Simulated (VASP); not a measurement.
# CuPd (Pm-3m) in VASP: elastic constants with PBEsol

Aim: the elastic constants of CuPd with PBEsol.

Everything below comes from runs of VASP 6.6.1. Logs are shortened: lines on timing, memory, paths and dates and some standing lists are left out, and cuts for length are marked.

### Step 1. The cell of the first run

Symmetry: Pm-3m, No. 221, cubic system. Conventional cell: a = 2.988 Å, b = 2.988 Å, c = 2.988 Å, α = 90.00°, β = 90.00°, γ = 90.00°. Within 3.4 Å of Cu (site symmetry m-3m) lie 8 Pd at 2.59 Å and 6 Cu at 2.99 Å. Within 3.4 Å of Pd (site symmetry m-3m) lie 8 Cu at 2.59 Å and 6 Pd at 2.99 Å.

### Step 2. Elastic constants, PBEsol

Input file INCAR:

```
SYSTEM = CuPd
PREC = Accurate ; ENCUT = 600
EDIFF = 1E-8 ; ISMEAR = -1
SIGMA = 0.1 ; LREAL = .FALSE.
LASPH = .TRUE. ; NELM = 100
ALGO = Normal ; ISIF = 3
LWAVE = .FALSE. ; LCHARG = .TRUE.
GGA = PS ; NBANDS = 18
IBRION = 6 ; NFREE = 2
POTIM = 0.015 ; NSW = 1
```

Input file KPOINTS:

```
Automatic mesh
0
G
  15 15 15
  0 0 0
```

Input file POSCAR:

```
CuPd
1.0
    2.9880000000      0.0000000000      0.0000000000
    0.0000000000      2.9880000000      0.0000000000
    0.0000000000      0.0000000000      2.9880000000
Cu Pd
1 1
Direct
    0.0000000000      0.0000000000      0.0000000000
    0.5000000000      0.5000000000      0.5000000000
```

Potentials or basis: VASP PAW PBE potentials, release 64 (Cu, Pd).

The run is started by

```bash
$ cat potpaw_PBE.64/Cu/POTCAR potpaw_PBE.64/Pd/POTCAR > POTCAR
$ mpirun -np 1 vasp_std > vasp.out
```

OUTCAR:

```text
SYSTEM = CuPd
   PREC = Accurate
   ENCUT = 600
   EDIFF = 1E-8
   ISMEAR = -1
   LREAL = .FALSE.
   LASPH = .TRUE.
   NELM = 100
   ISIF = 3
   GGA = PS
   IBRION = 6
   NFREE = 2
   POTIM = 0.015
   NSW = 1

 ion  position               nearest neighbor table
   1  0.000  0.000  0.000-   2 2.59   2 2.59   2 2.59   2 2.59   2 2.59   2 2.59   2 2.59   2 2.59

   2  0.500  0.500  0.500-   1 2.59   1 2.59   1 2.59   1 2.59   1 2.59   1 2.59   1 2.59   1 2.59

  LATTYP: Found a simple cubic cell.
 ALAT       =     2.9880000000

  Lattice vectors:

 A1 = (   2.9880000000,   0.0000000000,   0.0000000000)
 A2 = (   0.0000000000,   2.9880000000,   0.0000000000)
 A3 = (   0.0000000000,   0.0000000000,   2.9880000000)

Analysis of symmetry for initial positions (statically):
=====================================================================
 Subroutine PRICEL returns:
 Original cell was already a primitive cell.

 Routine SETGRP: Setting up the symmetry group for a
 simple cubic supercell.

 Subroutine GETGRP returns: Found 48 space group operations
 (whereof 48 operations were pure point group operations)
 out of a pool of 48 trial point group operations.

The static configuration has the point symmetry O_h .

Analysis of symmetry for dynamics (positions and initial velocities):
=====================================================================
 Subroutine PRICEL returns:
 Original cell was already a primitive cell.

 Routine SETGRP: Setting up the symmetry group for a
 simple cubic supercell.

 Subroutine GETGRP returns: Found 48 space group operations
 (whereof 48 operations were pure point group operations)
 out of a pool of 48 trial point group operations.

The dynamic configuration has the point symmetry O_h .

 Subroutine INISYM returns: Found 48 space group operations
 (whereof 48 operations are pure point group operations),
 and found     1 'primitive' translations

----------------------------------------------------------------------------------------

                                     Primitive cell

  volume of cell :      26.6773

  direct lattice vectors                    reciprocal lattice vectors
     2.988000000  0.000000000  0.000000000     0.334672021  0.000000000  0.000000000
     0.000000000  2.988000000  0.000000000     0.000000000  0.334672021  0.000000000
     0.000000000  0.000000000  2.988000000     0.000000000  0.000000000  0.334672021

  length of vectors
     2.988000000  2.988000000  2.988000000     0.334672021  0.334672021  0.334672021

  position of ions in fractional coordinates (direct lattice)
     0.000000000  0.000000000  0.000000000
     0.500000000  0.500000000  0.500000000

  ion indices of the primitive-cell ions
   primitive index   ion index
                 1           1
                 2           2

----------------------------------------------------------------------------------------

 KPOINTS: Automatic mesh

Automatic generation of k-mesh.
 Grid dimensions read from file:
 generate k-points for:   15   15   15

 Generating k-lattice:

  Cartesian coordinates                     Fractional coordinates (reciprocal lattice)
     0.022311468  0.000000000  0.000000000     0.066666667  0.000000000  0.000000000
     0.000000000  0.022311468  0.000000000     0.000000000  0.066666667  0.000000000
     0.000000000  0.000000000  0.022311468     0.000000000  0.000000000  0.066666667
[... 103 lines left out ...]
  ---------------------------------------------------
  free energy    TOTEN  =       -10.50942081 eV

  energy without entropy =      -10.46153309  energy(sigma->0) =      -10.48547695

------------------------ aborting loop because EDIFF is reached ----------------------------------------

  FORCE on cell =-STRESS in cart. coord.  units (eV):
  Direction    XX          YY          ZZ          XY          YZ          ZX
  --------------------------------------------------------------------------------------
  -------------------------------------------------------------------------------------
  Total       -0.7137335     -0.7137335     -0.7137335     -0.0000000      0.0000000     -0.0000000
  in kB      -42.8652029    -42.8652029    -42.8652029     -0.0000000      0.0000000     -0.0000000
  external PRESSURE =     -42.8652029 kB  Pullay stress =       0.0000000 kB
[... 89 lines left out ...]
  FREE ENERGIE OF THE ION-ELECTRON SYSTEM (eV)
  ---------------------------------------------------
  free  energy   TOTEN  =       -10.5166591348 eV

  energy  without entropy=      -10.4689616123  energy(sigma->0) =      -10.49281037

[... ionic steps 4 to 14 ...]

--------------------------------------- Ionic step       15  -------------------------------------------

 number of electron      21.0000015 magnetization

------------------------ aborting loop because EDIFF is reached ----------------------------------------
[... 67 lines left out ...]
--------------------------------------- Ionic step       17  -------------------------------------------

 number of electron      21.0000024 magnetization

 Free energy of the ion-electron system (eV)
  ---------------------------------------------------
  ext. energy  EPLUGINS =         0.00000000
  ---------------------------------------------------
  free energy    TOTEN  =       -10.50868741 eV

  energy without entropy =      -10.46081293  energy(sigma->0) =      -10.48475017

 E-fermi :   8.2363     XC(G=0): -13.1290

 val. band max:        8.2257587142   @ k =   0.3333   0.3333   0.1333
 cond. band min:       8.2998931228   @ k =   0.2667   0.2667   0.2667
 fundamental gap:      0.0741344087
 Fermi energy:         8.2363277951

 k-point     1 :       0.0000    0.0000    0.0000
  band No.  band energies     occupation
      1       0.3722      2.00000
      2       3.6630      2.00000
      3       3.6638      2.00000
      4       5.7504      2.00000
      5       5.7514      2.00000
      6       5.7514      2.00000
[... 481 lines left out ...]
      5       5.7556      2.00000
      6       5.9830      2.00000
[... 10 lines left out ...]
     17      27.3488      0.00000
     18      28.1299      0.00000

 [... further k-points ...]

------------------------ aborting loop because EDIFF is reached ----------------------------------------

  FORCE on cell =-STRESS in cart. coord.  units (eV):
  Direction    XX          YY          ZZ          XY          YZ          ZX
  --------------------------------------------------------------------------------------
  -------------------------------------------------------------------------------------
  Total       -0.7137277     -0.7107411     -0.7107411     -0.0000000     -0.0000000     -0.0000000
  in kB      -42.8648531    -42.6854865    -42.6854865     -0.0000000     -0.0000000     -0.0000000
  external PRESSURE =     -42.7452754 kB  Pullay stress =       0.0000000 kB
[... 17 lines left out ...]
  FREE ENERGIE OF THE ION-ELECTRON SYSTEM (eV)
  ---------------------------------------------------
  free  energy   TOTEN  =       -10.5086874110 eV

  energy  without entropy=      -10.4608129301  energy(sigma->0) =      -10.48475017

 INTERNAL STRAIN TENSORS FROM STRAINED CELLS
 ============================================

 INTERNAL STRAIN TENSOR FOR ION    1 for displacements in x,y,z  (eV/Angst):
          X           Y           Z          XY          YZ          ZX
  --------------------------------------------------------------------------------
  x     0.00000     0.00000     0.00000     0.00000     0.00000    -0.00000
  y     0.00000     0.00000     0.00000     0.00000     0.00000     0.00000
  z     0.00000     0.00000     0.00000     0.00000     0.00000     0.00000

 INTERNAL STRAIN TENSORS FROM DISPLACED ATOMS
 ============================================

 INTERNAL STRAIN TENSOR FOR ION    1 for displacements in x,y,z  (eV/Angst):
          X           Y           Z          XY          YZ          ZX
  --------------------------------------------------------------------------------
  x     0.00000     0.00000     0.00000     0.00000     0.00000     0.00000
  y     0.00000     0.00000     0.00000     0.00000     0.00000     0.00000
  z     0.00000     0.00000     0.00000     0.00000     0.00000     0.00000

 INTERNAL STRAIN TENSOR FOR ION    2 for displacements in x,y,z  (eV/Angst):
          X           Y           Z          XY          YZ          ZX
  --------------------------------------------------------------------------------
  x     0.00000     0.00000     0.00000     0.00000     0.00000     0.00000
  y     0.00000     0.00000     0.00000     0.00000     0.00000     0.00000
  z     0.00000     0.00000     0.00000     0.00000     0.00000     0.00000

 Eigenvectors and eigenvalues of the dynamical matrix
 ----------------------------------------------------

   1 f  =    6.336466 THz    39.813193 2PiTHz  211.361768 cm-1    26.205508 meV
             X         Y         Z           dx          dy          dz
      0.000000  0.000000  0.000000     0.000018   -0.791839   -0.000000
      1.494000  1.494000  1.494000    -0.000014    0.610730    0.000000
[... 21 lines left out ...]
   6 f/i=    0.005788 THz     0.036366 2PiTHz    0.193063 cm-1     0.023937 meV
             X         Y         Z           dx          dy          dz
      0.000000  0.000000  0.000000     0.059583   -0.607817   -0.000000
      1.494000  1.494000  1.494000     0.077252   -0.788062    0.000000

--------------------------------------------------------------------------------------------------------

 ELASTIC MODULI CONTR FROM IONIC RELAXATION (kBar)
 Direction    XX          YY          ZZ          XY          YZ          ZX
 --------------------------------------------------------------------------------
 XX           0.0000      0.0000      0.0000      0.0000      0.0000      0.0000
 YY           0.0000      0.0000      0.0000      0.0000      0.0000      0.0000
 ZZ           0.0000      0.0000      0.0000      0.0000      0.0000      0.0000
 XY           0.0000      0.0000      0.0000      0.0000      0.0000      0.0000
 YZ           0.0000      0.0000      0.0000      0.0000      0.0000      0.0000
 ZX           0.0000      0.0000      0.0000      0.0000      0.0000      0.0000
 --------------------------------------------------------------------------------

 TOTAL ELASTIC MODULI (kBar)
 Direction    XX          YY          ZZ          XY          YZ          ZX
 --------------------------------------------------------------------------------
 XX        1831.7611   1563.5431   1563.5431      0.0000      0.0000      0.0000
 YY        1563.5431   1831.7611   1563.5431      0.0000      0.0000      0.0000
 ZZ        1563.5431   1563.5431   1831.7611      0.0000     -0.0000     -0.0000
 XY           0.0000      0.0000      0.0000    992.3202      0.0000      0.0000
 YZ           0.0000      0.0000     -0.0000      0.0000    992.3202      0.0000
 ZX           0.0000      0.0000     -0.0000      0.0000      0.0000    992.3202
 --------------------------------------------------------------------------------
```

Run time: 14 min. Hardware: 1 thread of Intel Xeon 6975P-C (Granite Rapids), shared host; peak memory 0.91 GiB.

Results:

* Elastic constants C11, C12, C44: 179, 152, 99 GPa
* Voigt bulk modulus: 161 GPa
* Highest phonon frequency at Γ: 211 cm⁻¹

Phonon frequencies in cm⁻¹ (negative: imaginary):
| q point | frequencies |
| --- | --- |
| (0.000, 0.000, 0.000) | 0 0 0 211 211 211 |

Elastic tensor in Voigt notation (GPa, in the Cartesian axes of the cell as first typed):
```
179 152 152   0   0   0
152 179 152   0   0   0
152 152 179   0   0   0
  0   0   0  99   0   0
  0   0   0   0  99   0
  0   0   0   0   0  99
```

Clamped-ion elastic tensor (GPa):
```
179 152 152   0   0   0
152 179 152   0   0   0
152 152 179   0   0   0
  0   0   0  99   0   0
  0   0   0   0  99   0
  0   0   0   0   0  99
```

On the elastic constants: the cell is under a tension of 4.3 GPa (a pressure of −4.3 GPa), the mean of the first three numbers on the first "in kB" line of OUTCAR. By the convention of its IBRION = 6 tables, VASP leaves the pressure out of the nine constants of the upper-left block (C11, C12, …, C33). The slopes of stress against strain, which give the moduli and decide stability, include it. So 4.3 GPa was taken from those nine, and the others, such as C44, are unchanged. That makes C11 179 GPa in place of 183, and the Voigt bulk modulus 161 GPa in place of 165. The table in the OUTCAR excerpt is as VASP printed it.

Caveat: the cell is under stress, which shifts elastic constants; the PAW data sets were made with another functional, which shifts forces and pressure a little.
